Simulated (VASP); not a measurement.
# CaNi2 (Fd-3m) in VASP: single point with PBEsol

Aim: the single point of CaNi2 with PBEsol.

Program: VASP 6.6.1. These are calculated values, not measurements. Logs are shortened: lines on timing, memory, paths and dates and some standing lists are left out, and cuts for length are marked.

## (1) The cell of the first run

The structure is cubic, space group Fd-3m (No. 227). Conventional cell: a = 7.125 Å, b = 7.125 Å, c = 7.125 Å, α = 90.00°, β = 90.00°, γ = 90.00°. Ca (site symmetry -43m) has 12 Ni at 2.95 Å and 4 Ca at 3.09 Å within 3.9 Å. Ni (site symmetry -3m) has 6 Ni at 2.52 Å and 6 Ca at 2.95 Å within 3.3 Å.

## (2) Single point, PBEsol, collinear spin, antiferromagnetic start

Contents of INCAR:

```
ALGO = Normal
EDIFF = 1E-7
ENCUT = 520
GGA = PS
ISIF = 2
ISMEAR = -1
ISPIN = 2
KPAR = 4
LASPH = T
LCHARG = F
LMAXMIX = 4
LORBIT = 11
LREAL = F
LWAVE = F
MAGMOM = 0 0 1 1 -1 -1
NBANDS = 43
NELM = 150
PREC = Accurate
SIGMA = 0.1
```

Contents of KPOINTS:

```
k-points
0
Gamma
  10 10 10
```

Contents of POSCAR:

```
CaNi2
1.0
    0.0000000000      3.5626648874      3.5626648874
    3.5626648874      0.0000000000      3.5626648874
    3.5626648874      3.5626648874      0.0000000000
Ca Ni
2 4
Direct
    0.0000000000      0.0000000000      0.0000000000
    0.2500000000      0.2500000000      0.2500000000
    0.6250000000      0.6250000000      0.6250000000
    0.1250000000      0.6250000000      0.6250000000
    0.6250000000      0.1250000000      0.6250000000
    0.6250000000      0.6250000000      0.1250000000
```

Potentials or basis: VASP PAW PBE potentials, release 64 (Ca_sv, Ni).

Command:

```
$ cat potpaw_PBE.64/Ca_sv/POTCAR potpaw_PBE.64/Ni/POTCAR > POTCAR
$ mpirun -np 4 vasp_std > vasp.out
```

OUTCAR:

```text
EDIFF = 1E-7
   ENCUT = 520
   GGA = PS
   ISIF = 2
   ISMEAR = -1
   ISPIN = 2
   LASPH = T
   LORBIT = 11
   LREAL = F
   NELM = 150
   PREC = Accurate

 ion  position               nearest neighbor table
   1  0.000  0.000  0.000-   3 2.95   5 2.95   6 2.95   3 2.95   4 2.95   6 2.95   3 2.95   4 2.95
                             5 2.95   4 2.95   5 2.95   6 2.95   2 3.09   2 3.09   2 3.09   2 3.09
   2  0.250  0.250  0.250-   4 2.95   5 2.95   6 2.95   3 2.95   4 2.95   5 2.95   3 2.95   4 2.95
                             6 2.95   3 2.95   5 2.95   6 2.95   1 3.09   1 3.09   1 3.09   1 3.09
   3  0.625  0.625  0.625-   4 2.52   5 2.52   6 2.52   6 2.52   5 2.52   4 2.52   1 2.95   2 2.95
                             1 2.95   2 2.95   1 2.95   2 2.95
   4  0.125  0.625  0.625-   3 2.52   6 2.52   5 2.52   3 2.52   5 2.52   6 2.52   2 2.95   1 2.95
                             1 2.95   2 2.95   2 2.95   1 2.95
   5  0.625  0.125  0.625-   3 2.52   6 2.52   3 2.52   4 2.52   6 2.52   4 2.52   2 2.95   1 2.95
                             2 2.95   2 2.95   1 2.95   1 2.95
   6  0.625  0.625  0.125-   3 2.52   3 2.52   4 2.52   5 2.52   5 2.52   4 2.52   1 2.95   2 2.95
                             1 2.95   2 2.95   1 2.95   2 2.95

  LATTYP: Found a face centered cubic cell.
 ALAT       =     7.1253297748

  Lattice vectors:

 A1 = (   0.0000000000,   3.5626648874,   3.5626648874)
 A2 = (   3.5626648874,   0.0000000000,   3.5626648874)
 A3 = (   3.5626648874,   3.5626648874,   0.0000000000)

Analysis of symmetry for initial positions (statically):
=====================================================================
 Subroutine PRICEL returns:
 Original cell was already a primitive cell.

 Routine SETGRP: Setting up the symmetry group for a
 face centered cubic supercell.

 Subroutine GETGRP returns: Found 48 space group operations
 (whereof 24 operations were pure point group operations)
 out of a pool of 48 trial point group operations.

The static configuration has the point symmetry T_d .
 The point group associated with its full space group is O_h .

Analysis of symmetry for dynamics (positions and initial velocities):
=====================================================================
 Subroutine PRICEL returns:
 Original cell was already a primitive cell.

 Routine SETGRP: Setting up the symmetry group for a
 face centered cubic supercell.

 Subroutine GETGRP returns: Found 48 space group operations
 (whereof 24 operations were pure point group operations)
 out of a pool of 48 trial point group operations.

The dynamic configuration has the point symmetry T_d .
 The point group associated with its full space group is O_h .

Analysis of structural, dynamic, and magnetic symmetry:
=====================================================================
 Subroutine PRICEL returns:
 Original cell was already a primitive cell.
[... 162 lines left out ...]
  ---------------------------------------------------
  free energy    TOTEN  =       -29.96783452 eV

  energy without entropy =      -29.80031313  energy(sigma->0) =      -29.88407383

 E-fermi :   6.4261     XC(G=0): -11.6670

 val. band max:        6.4255310005   @ k =   0.3000   0.1000   0.0000
 cond. band min:       6.4300646691   @ k =   0.0000  -0.2000   0.1000
 fundamental gap:      0.0045336686
 Fermi energy:         6.4261389315

 spin component 1

 k-point     1 :       0.0000    0.0000    0.0000
  band No.  band energies     occupation
      1     -33.5847      1.00000
      2     -33.4076      1.00000
      3     -14.8823      1.00000
      4     -14.8823      1.00000
      5     -14.8823      1.00000
      6     -14.5297      1.00000
[... 1069 lines left out ...]
     41      13.8933      0.00000
     42      13.9005      0.00000

 [... further k-points ...]

 spin component 2

 k-point     1 :       0.0000    0.0000    0.0000
  band No.  band energies     occupation
      1     -33.5847      1.00000
      2     -33.4076      1.00000
      3     -14.8823      1.00000
      4     -14.8823      1.00000
      5     -14.8823      1.00000
      6     -14.5297      1.00000
[... 1069 lines left out ...]
     41      13.8933      0.00000
     42      13.9004      0.00000

 [... further k-points ...]

 [bands above 42 left out]

------------------------ aborting loop because EDIFF is reached ----------------------------------------

  FORCE on cell =-STRESS in cart. coord.  units (eV):
  Direction    XX          YY          ZZ          XY          YZ          ZX
  --------------------------------------------------------------------------------------
  -------------------------------------------------------------------------------------
  Total       -1.1626108     -1.1626485     -1.1626485     -0.0000000     -0.0000000     -0.0000000
  in kB      -20.5963386    -20.5970054    -20.5970054     -0.0000000     -0.0000000     -0.0000000
  external PRESSURE =     -20.5967832 kB  Pullay stress =       0.0000000 kB

 VOLUME and BASIS-vectors are now :
 -----------------------------------------------------------------------------
  energy-cutoff  :      520.00
  volume of cell :       90.44
      direct lattice vectors                 reciprocal lattice vectors
     0.000000000  3.562664887  3.562664887    -0.140344381  0.140344381  0.140344381
     3.562664887  0.000000000  3.562664887     0.140344381 -0.140344381  0.140344381
     3.562664887  3.562664887  0.000000000     0.140344381  0.140344381 -0.140344381

 POSITION                                       TOTAL-FORCE (eV/Angst)
 -----------------------------------------------------------------------------------
      0.00000      0.00000      0.00000        -0.000000     -0.000000     -0.000000
      1.78133      1.78133      1.78133         0.000000      0.000000      0.000000
      4.45333      4.45333      4.45333         0.000000      0.000000     -0.000000
      4.45333      2.67200      2.67200         0.000000      0.000000     -0.000000
      2.67200      4.45333      2.67200         0.000000      0.000000     -0.000000
      2.67200      2.67200      4.45333         0.000000      0.000000     -0.000000
 -----------------------------------------------------------------------------------
    total drift:                                0.000000      0.000000      0.000000

  FREE ENERGIE OF THE ION-ELECTRON SYSTEM (eV)
  ---------------------------------------------------
  free  energy   TOTEN  =       -29.9678345184 eV

  energy  without entropy=      -29.8003131348  energy(sigma->0) =      -29.88407383

 total charge

# of ion       s       p       d       tot
------------------------------------------
    1        2.079   5.855   0.349   8.283
    2        2.079   5.855   0.349   8.283
    3        0.530   0.374   8.351   9.254
    4        0.530   0.374   8.351   9.254
    5        0.530   0.374   8.351   9.254
    6        0.530   0.374   8.351   9.254
--------------------------------------------------
tot          6.277  13.204  34.101  53.582

 magnetization (x)

# of ion       s       p       d       tot
------------------------------------------
    1        0.000   0.000   0.000   0.000
    2        0.000   0.000   0.000   0.000
    3        0.000  -0.000  -0.000  -0.000
    4        0.000  -0.000  -0.000  -0.000
    5       -0.000   0.000   0.000   0.000
    6       -0.000   0.000   0.000   0.000
--------------------------------------------------
tot          0.000   0.000   0.000   0.000
```

OSZICAR:

```text
N       E                     dE             d eps       ncg     rms          rms(c)
DAV:   1     0.533648095199E+03    0.53365E+03   -0.26935E+04 17544   0.174E+03
DAV:   2     0.604872010714E+01   -0.52760E+03   -0.50621E+03 17547   0.409E+02
[... 11 lines left out ...]
DAV:  14    -0.299678438094E+02    0.15657E-03   -0.94772E-04 25941   0.183E-01    0.802E-02
DAV:  15    -0.299678414432E+02    0.23663E-05   -0.11393E-04 29844   0.630E-02    0.276E-02
DAV:  16    -0.299678370066E+02    0.44365E-05   -0.97359E-06 23270   0.226E-02    0.105E-02
DAV:  17    -0.299678351668E+02    0.18398E-05   -0.15905E-06 24785   0.867E-03    0.404E-03
DAV:  18    -0.299678345530E+02    0.61379E-06   -0.50916E-07 22412   0.376E-03    0.147E-03
DAV:  19    -0.299678345184E+02    0.34596E-07   -0.18468E-07 17966   0.260E-03
   1 F= -.29967835E+02 E0= -.29884074E+02  d E =-.167521E+00  mag=     0.0000
```

stdout:

```text
POSCAR found type information on POSCAR CaNi
 POSCAR found :  2 types and       6 ions
 scaLAPACK will be used
 -----------------------------------------------------------------------------
|                                                                             |
|                                                                             |
|     You enforced a specific xc type in the INCAR file but a different       |
|     I HOPE YOU KNOW WHAT YOU ARE DOING!                                     |
|                                                                             |
 -----------------------------------------------------------------------------

 LDA part: xc-table for (Slater+PW92), standard interpolation
 POSCAR, INCAR and KPOINTS ok, starting setup
 FFT: planning ... GRIDC
 FFT: planning ... GRID_SOFT
 FFT: planning ... GRID
 WAVECAR not read
 entering main loop
```

Run time: 3 min. Hardware: 4 MPI ranks of Intel Xeon 6975P-C (Granite Rapids), shared host; peak memory 0.68 GiB.

Results:

* Free energy: -29.9678 eV
* Pressure: -2.1 GPa
* Band gap on the k mesh: zero (filled and empty bands overlap)
* Net moment: 0.00 μB per cell
* Valence electrons inside the program's atomic spheres: Ca 8.28; Ni 9.25

Caveat: the PAW data sets were made with another functional, which shifts forces and pressure a little.
